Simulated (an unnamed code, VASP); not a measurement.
# Cross-check of Al2O3 between VASP and the unnamed code

One calculation is typed for both programs; each brings its own data sets. How far apart do they land? The cell is taken from a series of runs on this material, whose earlier steps may have relaxed, scaled, displaced or heated it; both programs get it as it stands.

Main program and level: unnamed code; plane waves, with VASP 6.6.1 beside it; PBEsol.

### Step 1. The starting structure

Symmetry: Cmcm, No. 63, orthorhombic system. Conventional cell: a = 2.663 Å, b = 8.873 Å, c = 6.930 Å, α = 90.00°, β = 90.00°, γ = 90.00°. Nearest to Al lie 6 O at 1.87 to 1.97 Å. Nearest to Al lie 6 O at 1.87 to 2.05 Å. O has 4 Al at 1.87 to 2.05 Å nearest. Nearest to O lie 4 Al at 1.87 to 1.97 Å. Farther neighbours and most contacts between anions are not listed.

Structure file:

```xyz
10
Lattice="1.3316 -4.4363 0.0000 1.3316 4.4363 0.0000 0.0000 0.0000 6.9297" Properties=species:S:1:pos:R:3 pbc="T T T"
Al    0.0000    0.0000    3.4649
Al    1.3316    2.2414    5.1973
Al    1.3316   -2.2414    1.7324
Al    0.0000    0.0000    0.0000
O     1.3316   -1.2048    6.3988
O     1.3316   -3.5064    5.1973
O     1.3316    1.2048    0.5309
O     1.3316    1.2048    2.9340
O     1.3316    3.5064    1.7324
O     1.3316   -1.2048    3.9958
```

### Step 2. VASP: zone-centre phonons, PBEsol

Second derivatives magnify differences that forces hide, and they need a tight electronic threshold.

Lines of VASP's logs that name or quote its potential files are left out.

File INCAR:

```
SYSTEM = Al2O3
PREC = Accurate
ENCUT = 600
EDIFF = 1E-08
NELM = 120
ISMEAR = 0
SIGMA = 0.01
LREAL = .FALSE.
ALGO = Normal
GGA = PS
NBANDS = 34
LORBIT = 11
LWAVE = .FALSE.
LCHARG = .FALSE.
ISIF = 2
IBRION = 8
LEPSILON = .TRUE.
LASPH = .TRUE.
GGA_COMPAT = .FALSE.
EFERMI = MIDGAP
KPAR = 2
```

File POSCAR:

```
Al2O3
1.0
    1.3315660973     -4.4362975564      0.0000000000
    1.3315660973      4.4362975564      0.0000000000
    0.0000000000      0.0000000000      6.9297390550
Al O
4 6
Direct
    0.0000000000      0.0000000000      0.5000000000
    0.2473808146      0.7526191854      0.7500000000
    0.7526191854      0.2473808146      0.2500000000
    0.0000000000      0.0000000000      0.0000000000
    0.6357930181      0.3642069819      0.9233885777
    0.8951956951      0.1048043049      0.7500000000
    0.3642069819      0.6357930181      0.0766114223
    0.3642069819      0.6357930181      0.4233885777
    0.1048043049      0.8951956951      0.2500000000
    0.6357930181      0.3642069819      0.5766114223
```

File KPOINTS:

```
Automatic mesh
0
Gamma
8 8 4
0 0 0
```

Potentials, in the order of the species: Al and O (PBE family, release 64).

Launch:

```bash
mpirun -np 2 vasp_std
```

Numbers of over 12 decimals in the logs are rounded to 6 here.

The program printed:

```text
[banner, memory and clock lines left out]
running    2 mpi-ranks, on    1 nodes
 distrk:  each k-point on    1 cores,    2 groups
 distr:  one band on    1 cores,    1 groups

 POSCAR found type information on POSCAR AlO
 POSCAR found :  2 types and      10 ions
|                                                                             |
|               ----> ADVICE to this user running VASP <----                  |
|                                                                             |
|     You enforced a specific xc type in the INCAR file but a different       |
|     [... a line on the potential file left out ...]
|     I HOPE YOU KNOW WHAT YOU ARE DOING!                                     |
|                                                                             |

 LDA part: xc-table for (Slater+PW92), standard interpolation
 POSCAR, INCAR and KPOINTS ok, starting setup
 FFT: planning ... GRIDC
 FFT: planning ... GRID_SOFT
 FFT: planning ... GRID
 WAVECAR not read
 entering main loop
       N       E                     dE             d eps       ncg     rms          rms(c)
DAV:   1     0.245209774061E+03    0.24521E+03   -0.27258E+04  4292   0.150E+03
DAV:   2    -0.695360553829E+02   -0.31475E+03   -0.30136E+03  5526   0.306E+02
DAV:   3    -0.832098564377E+02   -0.13674E+02   -0.13615E+02  5462   0.645E+01
DAV:   4    -0.833183198180E+02   -0.10846E+00   -0.10840E+00  5256   0.660E+00
DAV:   5    -0.833196000735E+02   -0.12803E-02   -0.12801E-02  5370   0.710E-01    0.163E+01
DAV:   6    -0.761710397603E+02    0.71486E+01   -0.24934E+01  5142   0.267E+01    0.579E+00
DAV:   7    -0.760875234587E+02    0.83516E-01   -0.65778E-01  5174   0.423E+00    0.320E+00
DAV:   8    -0.760331667798E+02    0.54357E-01   -0.75635E-02  5186   0.210E+00    0.703E-01
DAV:   9    -0.760302542115E+02    0.29126E-02   -0.13392E-02  5326   0.648E-01    0.294E-01
DAV:  10    -0.760304146369E+02   -0.16043E-03   -0.65056E-04  5118   0.162E-01    0.741E-02
DAV:  11    -0.760303731346E+02    0.41502E-04   -0.24688E-04  5134   0.930E-02    0.354E-02
DAV:  12    -0.760303741252E+02   -0.99059E-06   -0.65182E-06  5272   0.169E-02    0.142E-02
DAV:  13    -0.760303737765E+02    0.34866E-06   -0.14458E-06  5254   0.834E-03    0.213E-03
DAV:  14    -0.760303736737E+02    0.10284E-06   -0.21591E-07  5150   0.362E-03    0.159E-03
DAV:  15    -0.760303735974E+02    0.76307E-07   -0.10395E-07  5264   0.192E-03    0.594E-04
DAV:  16    -0.760303735780E+02    0.19406E-07   -0.12561E-08  2994   0.116E-03    0.418E-04
DAV:  17    -0.760303735707E+02    0.73260E-08   -0.56122E-09  2562   0.467E-04
   1 F= -.76030374E+02 E0= -.76030374E+02  d E =0.000000E+00
 Linear response reoptimize wavefunctions to high precision
DAV:   1    -0.760303735734E+02   -0.27699E-08   -0.63001E-10  2556   0.170E-04
DAV:   2    -0.760303735735E+02   -0.83219E-10   -0.74348E-11  2498   0.527E-05
 Linear response G [H, r] |phi>, progress :
  Direction:   1
       N       E                     dE             d eps       ncg     rms
RMM:   1    -0.193736729993E+03   -0.19374E+03    0.12734E+02  9487   0.901E+01
RMM:   2    -0.172141142065E+03    0.21596E+02   -0.92544E+00  7168   0.164E+01
RMM:   3    -0.172184031271E+03   -0.42889E-01   -0.12627E-01  7562   0.179E+00
RMM:   4    -0.172185446923E+03   -0.14157E-02   -0.22983E-03  7820   0.241E-01
RMM:   5    -0.172185468034E+03   -0.21111E-04   -0.16180E-04  7887   0.411E-02
RMM:   6    -0.172185469101E+03   -0.10673E-05   -0.10695E-04  8049   0.114E-02
RMM:   7    -0.172185469478E+03   -0.37761E-06   -0.11322E-04  8128   0.725E-03
RMM:   8    -0.172185469455E+03    0.23684E-07   -0.12147E-04  7978   0.668E-03
RMM:   9    -0.172185469393E+03    0.61649E-07   -0.13117E-04  7480   0.661E-03
RMM:  10    -0.172185468797E+03    0.59610E-06   -0.12390E-04  7123   0.665E-03
 Linear response G [H, r] |phi>, progress :
  Direction:   2
       N       E                     dE             d eps       ncg     rms
RMM:   1    -0.201185965851E+03   -0.20119E+03    0.11441E+02 10002   0.930E+01
RMM:   2    -0.172595622848E+03    0.28590E+02   -0.11288E+01  7308   0.182E+01
RMM:   3    -0.172631562858E+03   -0.35940E-01   -0.13285E-01  7493   0.189E+00
RMM:   4    -0.172633134873E+03   -0.15720E-02   -0.22754E-03  7824   0.260E-01
RMM:   5    -0.172633159199E+03   -0.24325E-04    0.17181E-04  7975   0.430E-02
RMM:   6    -0.172633155952E+03    0.32466E-05    0.27238E-04  8073   0.118E-02
RMM:   7    -0.172633154381E+03    0.15715E-05    0.31337E-04  8164   0.748E-03
RMM:   8    -0.172633154122E+03    0.25867E-06    0.28274E-04  8091   0.690E-03
RMM:   9    -0.172633154344E+03   -0.22230E-06    0.23506E-04  7524   0.683E-03
RMM:  10    -0.172633158429E+03   -0.40845E-05    0.49880E-05  7143   0.688E-03
 Linear response G [H, r] |phi>, progress :
  Direction:   3
[...]
first order change of Fermi-energy   0.14555E-05
 force on displaced ion       2 direction 3 :   0.000  -0.001  -9.858
 Born effective charge ion    2 direction 3 :   0.000   0.000   3.350
 Linear response progress:
  Degree of freedom:   7/ 12
       N       E                     dE             d eps       ncg     rms          rms(c)
RMM:   1    -0.355059523560E+00   -0.35506E+00    0.39694E-01 17053   0.300E+00
RMM:   2    -0.352990450930E+00    0.20691E-02   -0.64272E-03 14671   0.369E-01    0.171E-01
[...]
RMM:   2    -0.381287264770E+00    0.38449E-02   -0.60545E-03  8766   0.372E-01    0.152E-01
RMM:   3    -0.382211677614E+00   -0.92441E-03   -0.11863E-03  8742   0.150E-01    0.737E-02
RMM:   4    -0.383672761116E+00   -0.14611E-02   -0.78453E-04  8864   0.117E-01    0.193E-02
RMM:   5    -0.383816259026E+00   -0.14350E-03   -0.47829E-05  9607   0.261E-02    0.913E-03
RMM:   6    -0.383772951721E+00    0.43307E-04   -0.35136E-06  9687   0.966E-03    0.199E-03
RMM:   7    -0.383806112090E+00   -0.33160E-04   -0.50616E-07  9830   0.268E-03    0.612E-04
RMM:   8    -0.383802825501E+00    0.32866E-05   -0.41846E-07  9845   0.604E-04    0.171E-04
RMM:   9    -0.383802623234E+00    0.20227E-06   -0.30125E-07  9970   0.235E-04    0.547E-05
RMM:  10    -0.383802417814E+00    0.20542E-06   -0.28866E-07 10022   0.193E-04    0.155E-05
RMM:  11    -0.383802488746E+00   -0.70932E-07   -0.29734E-07 10157   0.168E-04    0.603E-06
RMM:  12    -0.383802481919E+00    0.68269E-08   -0.34161E-07 10309   0.165E-04    0.123E-06
RMM:  13    -0.383802486652E+00   -0.47327E-08   -0.32729E-07 10059   0.164E-04    0.405E-07
RMM:  14    -0.383802487344E+00   -0.69200E-09   -0.29521E-07  9773   0.163E-04    0.164E-07
RMM:  15    -0.383802487757E+00   -0.41247E-09   -0.34151E-07  9947   0.162E-04    0.775E-08
 first order change of Fermi-energy  -0.47984E+00
 force on displaced ion       5 direction 3 :   0.000  -4.111 -15.278
 Born effective charge ion    5 direction 3 :   0.000  -0.247  -1.994
 Linear response progress:
  Degree of freedom:  10/ 12
       N       E                     dE             d eps       ncg     rms          rms(c)
RMM:   1    -0.355002091699E+00   -0.35500E+00    0.34203E-01 12927   0.288E+00
RMM:   2    -0.352529929176E+00    0.24722E-02   -0.61179E-03 11086   0.335E-01    0.152E-01
RMM:   3    -0.354055366903E+00   -0.15254E-02   -0.56353E-04 10188   0.114E-01    0.816E-02
RMM:   4    -0.356280459888E+00   -0.22251E-02   -0.55849E-04 10319   0.113E-01    0.184E-02
RMM:   5    -0.356294760853E+00   -0.14301E-04   -0.19033E-05 11847   0.219E-02    0.145E-03
RMM:   6    -0.356301870776E+00   -0.71099E-05   -0.24682E-07 12651   0.296E-03    0.899E-04
RMM:   7    -0.356303760427E+00   -0.18897E-05   -0.30491E-09 12695   0.753E-04    0.183E-04
RMM:   8    -0.356304373045E+00   -0.61262E-06    0.76293E-09 12176   0.289E-04    0.326E-05
RMM:   9    -0.356304034360E+00    0.33869E-06    0.10403E-08 12986   0.204E-04    0.103E-05
RMM:  10    -0.356304197464E+00   -0.16310E-06    0.54811E-09 13083   0.187E-04    0.265E-06
RMM:  11    -0.356304187452E+00    0.10012E-07   -0.42914E-09 13057   0.183E-04    0.846E-07
RMM:  12    -0.356304183064E+00    0.43882E-08   -0.33843E-08 12250   0.183E-04    0.275E-07
 first order change of Fermi-energy  -0.63490E-04
 force on displaced ion       6 direction 1 : -12.845  -0.002   0.000
 Born effective charge ion    6 direction 1 :  -1.814   0.000   0.000
 Linear response progress:
  Degree of freedom:  11/ 12
       N       E                     dE             d eps       ncg     rms          rms(c)
RMM:   1    -0.377349973049E+00   -0.37735E+00    0.40474E-01  8034   0.295E+00
RMM:   2    -0.372829381563E+00    0.45206E-02   -0.61124E-03  7238   0.375E-01    0.174E-01
RMM:   3    -0.373830370191E+00   -0.10010E-02   -0.13042E-03  6848   0.162E-01    0.860E-02
RMM:   4    -0.375552633928E+00   -0.17223E-02   -0.95501E-04  7125   0.131E-01    0.204E-02
RMM:   5    -0.375638177453E+00   -0.85544E-04   -0.33394E-05  7722   0.264E-02    0.794E-03
RMM:   6    -0.375664653281E+00   -0.26476E-04   -0.11561E-06  7983   0.595E-03    0.203E-03
RMM:   7    -0.375678838760E+00   -0.14185E-04    0.28564E-08  8012   0.168E-03    0.853E-04
RMM:   8    -0.375673331996E+00    0.55068E-05    0.14678E-07  7989   0.672E-04    0.273E-04
RMM:   9    -0.375674087975E+00   -0.75598E-06    0.19256E-07  8103   0.252E-04    0.955E-05
RMM:  10    -0.375674042499E+00    0.45476E-07    0.20190E-07  8040   0.230E-04    0.126E-05
RMM:  11    -0.375674169430E+00   -0.12693E-06    0.20559E-07  8191   0.182E-04    0.790E-06
RMM:  12    -0.375674140504E+00    0.28926E-07    0.13714E-07  8328   0.176E-04    0.165E-06
RMM:  13    -0.375674146572E+00   -0.60684E-08    0.20091E-07  8120   0.174E-04    0.685E-07
RMM:  14    -0.375674143718E+00    0.28539E-08    0.19052E-07  7878   0.173E-04    0.220E-07
RMM:  15    -0.375674145610E+00   -0.18921E-08    0.18284E-07  7876   0.172E-04    0.109E-07
RMM:  16    -0.375674145208E+00    0.40268E-09    0.21819E-07  7932   0.172E-04    0.596E-08
 first order change of Fermi-energy   0.32299E-01
 force on displaced ion       6 direction 2 :   0.000 -18.830  -0.000
 Born effective charge ion    6 direction 2 :   0.000  -2.019   0.000
 Linear response progress:
  Degree of freedom:  12/ 12
       N       E                     dE             d eps       ncg     rms          rms(c)
RMM:   1    -0.384889474804E+00   -0.38489E+00    0.39120E-01 10003   0.293E+00
RMM:   2    -0.381014746581E+00    0.38747E-02   -0.60117E-03  8998   0.359E-01    0.161E-01
RMM:   3    -0.381804669657E+00   -0.78992E-03   -0.13530E-03  8686   0.160E-01    0.789E-02
RMM:   4    -0.383368005781E+00   -0.15633E-02   -0.12229E-03  9165   0.136E-01    0.195E-02
RMM:   5    -0.383431918030E+00   -0.63912E-04   -0.47735E-05  9652   0.273E-02    0.924E-03
RMM:   6    -0.383365403628E+00    0.66514E-04   -0.29154E-06  9829   0.867E-03    0.174E-03
RMM:   7    -0.383395438364E+00   -0.30035E-04    0.90747E-09  9558   0.228E-03    0.649E-04
RMM:   8    -0.383389829415E+00    0.56089E-05    0.10900E-09  9818   0.655E-04    0.139E-04
RMM:   9    -0.383388713625E+00    0.11158E-05    0.14572E-07  9968   0.221E-04    0.479E-05
RMM:  10    -0.383388578400E+00    0.13522E-06    0.12920E-07 10023   0.181E-04    0.103E-05
RMM:  11    -0.383388688677E+00   -0.11028E-06   -0.83056E-09 10146   0.158E-04    0.345E-06
RMM:  12    -0.383388682756E+00    0.59213E-08    0.15126E-07 10013   0.155E-04    0.968E-07
RMM:  13    -0.383388694803E+00   -0.12047E-07    0.15578E-07  9854   0.155E-04    0.457E-07
RMM:  14    -0.383388692085E+00    0.27177E-08    0.20528E-07  9544   0.154E-04    0.172E-07
RMM:  15    -0.383388693093E+00   -0.10083E-08    0.18427E-07  9683   0.153E-04    0.814E-08
 first order change of Fermi-energy   0.20450E-04
 force on displaced ion       6 direction 3 :   0.000   0.001 -18.325
 Born effective charge ion    6 direction 3 :   0.000   0.000  -2.200
 Born effective charges drift removed
 Linear response finished
```

Hardware: 2 MPI ranks of Intel Xeon Platinum 8175M at 2.50GHz (Skylake/Cascade Lake), shared host.

(Part 1 of 3 ends here.)

[Lines on the potential files, build, host, timing and source positions are cut from VASP's logs without a mark.]

[Logs are printed without paths, hosts, clocks, repeated set-up lines and the standing remarks that a program may print on its own settings, such as how far it seeks lower states.]

[Hosts, paths, dates, database ids (printed as entryN), source tags and the programs' standing remarks are cut or masked in the printed files.]

[VASP runs that did not converge can be left out without a line of their own.]
